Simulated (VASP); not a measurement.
# SnAs: single point with PBEsol

The system is SnAs.

```
Sn As
1.0
     0.00000    2.84050    2.84050
     2.84050    0.00000    2.84050
     2.84050    2.84050    0.00000
Sn As
1 1
Direct
  0.00000 0.00000 0.00000
  0.50000 0.50000 0.50000
```

```yaml
Program: VASP 6.6.1
Task: single point
Functional: PBEsol
Potentials_or_basis: VASP PAW PBE potentials, release 64 (Sn_d, As)
Cutoff: 520 eV
k_mesh: 7 × 7 × 7
Occupations: gaussian, width 0.1 eV
Spin: no spin polarisation
```

```
Pressure : 1.4 GPa
```

Levels at points of the mesh, in eV from the Fermi level:
```
           k point  band 8  band 9  band 10  band 11  band 12  band 13
(0.00, 0.00, 0.00)   -1.14   -1.14    -1.14     5.55     5.55     5.55
```

It took 13 s on 1 thread of Intel(R) Xeon(R) Platinum 8375C CPU @ 2.90GHz (Ice Lake), on a shared host, peak memory 0.16 GiB.

Caveat: the PAW data sets were made with another functional, which shifts forces and pressure a little; spin-orbit coupling is left out, which moves the levels of the heavy elements.
